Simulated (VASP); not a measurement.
# LuInCo4 (F-43m) in VASP: single point with LDA

Aim: the single point of LuInCo4 with LDA.

Everything below comes from runs of VASP 6.6.1. Logs are shortened: lines on timing, memory, paths and dates and some standing lists are left out, and cuts for length are marked.

### 1 The cell of the first run

Symmetry: F-43m, No. 216, cubic system. The conventional cell has a = 7.014 Å, b = 7.014 Å, c = 7.014 Å, α = 90.00°, β = 90.00°, γ = 90.00°. Within 3.8 Å of Lu (site symmetry -43m) lie 12 Co at 2.91 Å and 4 In at 3.04 Å. In (site symmetry -43m) has 12 Co at 2.91 Å and 4 Lu at 3.04 Å within 3.8 Å. Co (site symmetry 3m) has 6 Co at 2.47 to 2.48 Å and 3 In at 2.91 Å and 3 Lu at 2.91 Å within 3.3 Å.

### 2 Single point, LDA, collinear spin, ferromagnetic start

INCAR

```
SYSTEM = LuInCo4
PREC = Accurate
ENCUT = 520
EDIFF = 1E-6
ISMEAR = -1
SIGMA = 0.1
LREAL = .FALSE.
LASPH = .TRUE.
NELM = 150
ALGO = Normal
ISIF = 2
LWAVE = .FALSE.
LCHARG = .TRUE.
ISPIN = 2
MAGMOM = 0 0 2.5 2.5 2.5 2.5
LORBIT = 11
LMAXMIX = 4
GGA = CA
LELF = .TRUE.
LVHAR = .TRUE.
NBANDS = 50
```

KPOINTS

```
Automatic mesh
0
G
  7 7 7
  0 0 0
```

POSCAR

```
LuInCo4
1.0
    0.0000000000      3.5068460000      3.5068460000
    3.5068460000      0.0000000000      3.5068460000
    3.5068460000      3.5068460000      0.0000000000
Lu In Co
1 1 4
Direct
    0.7500000000      0.7500000000      0.7500000000
    0.0000000000      0.0000000000      0.0000000000
    0.3747620000      0.8757140000      0.3747620000
    0.3747620000      0.3747620000      0.3747620000
    0.8757140000      0.3747620000      0.3747620000
    0.3747620000      0.3747620000      0.8757140000
```

Potentials or basis: VASP PAW PBE potentials, release 64 (Lu, In_d, Co).

On the command line:

```console
> cat potpaw_PBE.64/Lu/POTCAR potpaw_PBE.64/In_d/POTCAR potpaw_PBE.64/Co/POTCAR > POTCAR
> mpirun -np 1 vasp_std > vasp.out
```

OUTCAR:

```text
SYSTEM = LuInCo4
   PREC = Accurate
   ENCUT = 520
   EDIFF = 1E-6
   ISMEAR = -1
   LREAL = .FALSE.
   LASPH = .TRUE.
   NELM = 150
   ISIF = 2
   ISPIN = 2
   LORBIT = 11
   GGA = CA

 ion  position               nearest neighbor table
   1  0.750  0.750  0.750-   3 2.91   6 2.91   5 2.91   6 2.91   3 2.91   5 2.91   4 2.91   4 2.91
                             4 2.91   3 2.91   5 2.91   6 2.91   2 3.04   2 3.04   2 3.04   2 3.04
   2  0.000  0.000  0.000-   3 2.91   5 2.91   6 2.91   4 2.91   4 2.91   4 2.91   3 2.91   5 2.91
                             6 2.91   3 2.91   5 2.91   6 2.91   1 3.04   1 3.04   1 3.04   1 3.04
   3  0.375  0.876  0.375-   4 2.47   5 2.47   6 2.47   5 2.48   6 2.48   4 2.48   2 2.91   2 2.91
                             2 2.91   1 2.91   1 2.91   1 2.91
   4  0.375  0.375  0.375-   3 2.47   5 2.47   6 2.47   5 2.48   3 2.48   6 2.48   2 2.91   2 2.91
                             2 2.91   1 2.91   1 2.91   1 2.91
   5  0.876  0.375  0.375-   3 2.47   4 2.47   6 2.47   3 2.48   6 2.48   4 2.48   2 2.91   2 2.91
                             2 2.91   1 2.91   1 2.91   1 2.91
   6  0.375  0.375  0.876-   3 2.47   4 2.47   5 2.47   3 2.48   5 2.48   4 2.48   2 2.91   2 2.91
                             2 2.91   1 2.91   1 2.91   1 2.91

  LATTYP: Found a face centered cubic cell.
 ALAT       =     7.0136920000

  Lattice vectors:

 A1 = (   0.0000000000,   3.5068460000,   3.5068460000)
 A2 = (   3.5068460000,   0.0000000000,   3.5068460000)
 A3 = (   3.5068460000,   3.5068460000,   0.0000000000)

Analysis of symmetry for initial positions (statically):
=====================================================================
 Subroutine PRICEL returns:
 Original cell was already a primitive cell.

 Routine SETGRP: Setting up the symmetry group for a
 face centered cubic supercell.

 Subroutine GETGRP returns: Found 24 space group operations
 (whereof 24 operations were pure point group operations)
 out of a pool of 48 trial point group operations.

The static configuration has the point symmetry T_d .

Analysis of symmetry for dynamics (positions and initial velocities):
=====================================================================
 Subroutine PRICEL returns:
 Original cell was already a primitive cell.

 Routine SETGRP: Setting up the symmetry group for a
 face centered cubic supercell.

 Subroutine GETGRP returns: Found 24 space group operations
 (whereof 24 operations were pure point group operations)
 out of a pool of 48 trial point group operations.

The dynamic configuration has the point symmetry T_d .

Analysis of structural, dynamic, and magnetic symmetry:
=====================================================================
 Subroutine PRICEL returns:
 Original cell was already a primitive cell.

 Routine SETGRP: Setting up the symmetry group for a
 face centered cubic supercell.

 Subroutine GETGRP returns: Found 24 space group operations
 (whereof 24 operations were pure point group operations)
 out of a pool of 48 trial point group operations.

The overall configuration has the point symmetry T_d .

 Subroutine INISYM returns: Found 24 space group operations
 (whereof 24 operations are pure point group operations),
 and found     1 'primitive' translations

----------------------------------------------------------------------------------------

                                     Primitive cell

  volume of cell :      86.2542

  direct lattice vectors                    reciprocal lattice vectors
     0.000000000  3.506846000  3.506846000    -0.142578260  0.142578260  0.142578260
     3.506846000  0.000000000  3.506846000     0.142578260 -0.142578260  0.142578260
     3.506846000  3.506846000  0.000000000     0.142578260  0.142578260 -0.142578260

  length of vectors
     4.959429174  4.959429174  4.959429174     0.246952790  0.246952790  0.246952790

  position of ions in fractional coordinates (direct lattice)
     0.750000000  0.750000000  0.750000000
     0.000000000  0.000000000  0.000000000
[... 60 lines left out ...]
 -0.428571  0.428571  0.142857     24.000000
 -0.285714  0.428571  0.142857     24.000000
   k-points           NKPTS =     20   k-points in BZ     NKDIM =     20   number of bands    NBANDS=     50
   number of dos      NEDOS =    301   number of ions     NIONS =      6
   total plane-waves  NPLWV =  64000
   dimension x,y,z NGX =    40 NGY =   40 NGZ =   40
   dimension x,y,z NGXF=    80 NGYF=   80 NGZF=   80
   ions per type =               1   1   4
   NGX,Y,Z   is equivalent  to a cutoff of  13.41, 13.41, 13.41 a.u.
   NGXF,Y,Z  is equivalent  to a cutoff of  26.82, 26.82, 26.82 a.u.
 SYSTEM =  LuInCo4
   PREC   = accura    normal or accurate (medium, high low for compatibility)
   ISTART =      0    job   : 0-new  1-cont  2-samecut
   ICHARG =      2    charge: 1-file 2-atom 10-const
   ISPIN  =      2    spin polarized calculation?
   LNONCOLLINEAR =      F non collinear calculations
   LSORBIT =      F    spin-orbit coupling
   LASPH  =      T    aspherical Exc in radial PAW
   ENCUT  =  520.0 eV  38.22 Ry    6.18 a.u.   9.22  9.22  9.22*2*pi/ulx,y,z
   NELM   =    150;   NELMIN=  2; NELMDL= -5     # of ELM steps
   EDIFF  = 0.1E-05   stopping-criterion for ELM
   LREAL  =      F    real-space projection
   EDIFFG = 0.1E-04   stopping-criterion for IOM
   NSW    =      0    number of steps for IOM
   IBRION =     -1    ionic relax: 0-MD 1-quasi-New 2-CG
   NFREE  =      0    steps in history (QN), initial steepest desc. (CG)
   ISIF   =      2    stress and relaxation
   ISYM   =      2    0-nonsym 1-usesym 2-fastsym
   POTIM  = 0.5000    time-step for ionic-motion
   TEBEG  =    0.0;   TEEND  =   0.0 temperature during run
   PSTRESS=    0.0 pullay stress
   NELECT =      74.0000    total number of electrons
   NUPDOWN=      -1.0000    fix difference up-down
   EMIN   =  10.00;   EMAX   =-10.00  energy-range for DOS
   EFERMI =   0.00;   METHOD = LEGACY
   ISMEAR =    -1;   SIGMA  =   0.10  broadening in eV -4-tet -1-fermi 0-gaus
   EFERMI_NEDOS =   21; number of points for ismear=-14 and -15
   IALGO  =     38    algorithm
   IMIX   =      4    mixing-type and parameters
     AMIX     =   0.40;   BMIX     =  1.00
     AMIX_MAG =   1.60;   BMIX_MAG =  1.00
  volume/ion in A,a.u.               =      14.38        97.01
  Fermi-wavevector in a.u.,A,eV,Ry     =   1.555579  2.939618 32.923728  2.419826
  Thomas-Fermi vector in A             =   2.659500
   LORBIT       =     11    0 simple, 1 ext, 2 COOP (PROOUT), +10 PAW based schemes
   GGA     = CA    functional components
   LHFCALC =     F    Hartree Fock is set to
   AEXX    =    0.0000 exact exchange contribution
   IVDW    =     0    specifies the selected vdW correction
   LEPSILON=     F    determine dielectric tensor
   LRPA    =     F    only Hartree local field effects (RPA)
 spin polarized calculation
  energy-cutoff  :      520.00
  volume of cell :       86.25
 maximum number of plane-waves:      2341
 NGX is ok and might be reduce to    40
   NGX = 19   NGY = 19   NGZ = 19

 number of electron      74.0000000 magnetization      10.0000000

 number of electron      73.9999982 magnetization       4.1027699

 Free energy of the ion-electron system (eV)
  ---------------------------------------------------
  ext. energy  EPLUGINS =         0.00000000
  ---------------------------------------------------
  free energy    TOTEN  =       -42.21417174 eV

  energy without entropy =      -41.92016520  energy(sigma->0) =      -42.06716847

 E-fermi :   7.9460     XC(G=0): -12.9493

 val. band max:        7.9442647335   @ k =  -0.1429   0.1429   0.0000
 cond. band min:       7.9522879558   @ k =   0.1429   0.0000   0.0000
 fundamental gap:      0.0080232222
 Fermi energy:         7.9460499748

 spin component 1

 k-point     1 :       0.0000    0.0000    0.0000
  band No.  band energies     occupation
      1     -47.1383      1.00000
      2     -18.0763      1.00000
      3     -18.0763      1.00000
      4     -18.0763      1.00000
      5      -6.2956      1.00000
      6      -6.2956      1.00000
[... 1029 lines left out ...]
     48      15.0077      0.00000
     49      15.7406      0.00000
 Fermi energy:         7.9460499748

 spin component 2

 k-point     1 :       0.0000    0.0000    0.0000
  band No.  band energies     occupation
      1     -47.1775      1.00000
      2     -18.1333      1.00000
      3     -18.1333      1.00000
      4     -18.1333      1.00000
      5      -6.3039      1.00000
      6      -6.3039      1.00000
[... 1029 lines left out ...]
     48      15.1376      0.00000
     49      15.9126      0.00000
 [bands above 49 left out]

------------------------ aborting loop because EDIFF is reached ----------------------------------------

  FORCE on cell =-STRESS in cart. coord.  units (eV):
  Direction    XX          YY          ZZ          XY          YZ          ZX
  --------------------------------------------------------------------------------------
  -------------------------------------------------------------------------------------
  Total       -7.1470249     -7.1470249     -7.1470249     -0.0000000     -0.0000000      0.0000000
  in kB     -132.7565003   -132.7565003   -132.7565003     -0.0000000     -0.0000000      0.0000000
  external PRESSURE =    -132.7565003 kB  Pullay stress =       0.0000000 kB

 VOLUME and BASIS-vectors are now :
 -----------------------------------------------------------------------------
  energy-cutoff  :      520.00
  volume of cell :       86.25
      direct lattice vectors                 reciprocal lattice vectors
     0.000000000  3.506846000  3.506846000    -0.142578260  0.142578260  0.142578260
     3.506846000  0.000000000  3.506846000     0.142578260 -0.142578260  0.142578260
     3.506846000  3.506846000  0.000000000     0.142578260  0.142578260 -0.142578260

 POSITION                                       TOTAL-FORCE (eV/Angst)
 -----------------------------------------------------------------------------------
      5.26027      5.26027      5.26027         0.000000      0.000000     -0.000000
      0.00000      0.00000      0.00000         0.000000      0.000000     -0.000000
      4.38523      2.62847      4.38523         0.036715     -0.036715      0.036715
      2.62847      2.62847      2.62847        -0.036715     -0.036715     -0.036715
      2.62847      4.38523      4.38523        -0.036715      0.036715      0.036715
      4.38523      4.38523      2.62847         0.036715      0.036715     -0.036715
 -----------------------------------------------------------------------------------
    total drift:                                0.000000      0.000000      0.000000

  FREE ENERGIE OF THE ION-ELECTRON SYSTEM (eV)
  ---------------------------------------------------
  free  energy   TOTEN  =       -42.2141717384 eV

  energy  without entropy=      -41.9201651990  energy(sigma->0) =      -42.06716847

 total charge

# of ion       s       p       d       f       tot
--------------------------------------------------
    1        2.283   6.106   1.020  13.998  23.407
    2        0.850   0.801   9.893   0.000  11.545
    3        0.475   0.436   7.310   0.000   8.221
    4        0.475   0.436   7.310   0.000   8.221
    5        0.475   0.436   7.310   0.000   8.221
    6        0.475   0.436   7.310   0.000   8.221
--------------------------------------------------
tot          5.032   8.651  40.155  13.998  67.836

 magnetization (x)

# of ion       s       p       d       f       tot
--------------------------------------------------
    1       -0.012  -0.016  -0.106   0.003  -0.131
    2        0.017  -0.043  -0.007   0.000  -0.033
    3       -0.002  -0.010   1.102   0.000   1.090
    4       -0.002  -0.010   1.102   0.000   1.090
    5       -0.002  -0.010   1.102   0.000   1.090
    6       -0.002  -0.010   1.102   0.000   1.090
--------------------------------------------------
tot         -0.003  -0.098   4.294   0.003   4.196
```

It took 8.3 min on 1 thread of AMD EPYC 7R43 (Zen 3), shared host; peak memory 0.26 GiB.

What came out:

- Free energy: -42.2142 eV
- Pressure: -13.3 GPa
- Largest force: 0.064 eV/Å
- Net moment: 4.10 μB per cell
- Site moments: Lu -0.13; In -0.03; Co +1.09 μB
- Valence electrons inside the program's atomic spheres: Lu 23.41; In 11.54; Co 8.22

Forces in eV/Å, atoms in the order of the input:
```
Lu   0.000  0.000  0.000
In   0.000  0.000  0.000
Co   0.037 -0.037  0.037
Co  -0.037 -0.037 -0.037
Co  -0.037  0.037  0.037
Co   0.037  0.037 -0.037
```

Caveat: the cell stands under tension; the PAW data sets were made with another functional, which shifts forces and pressure a little; spin-orbit coupling is left out, which moves the levels of the heavy elements.
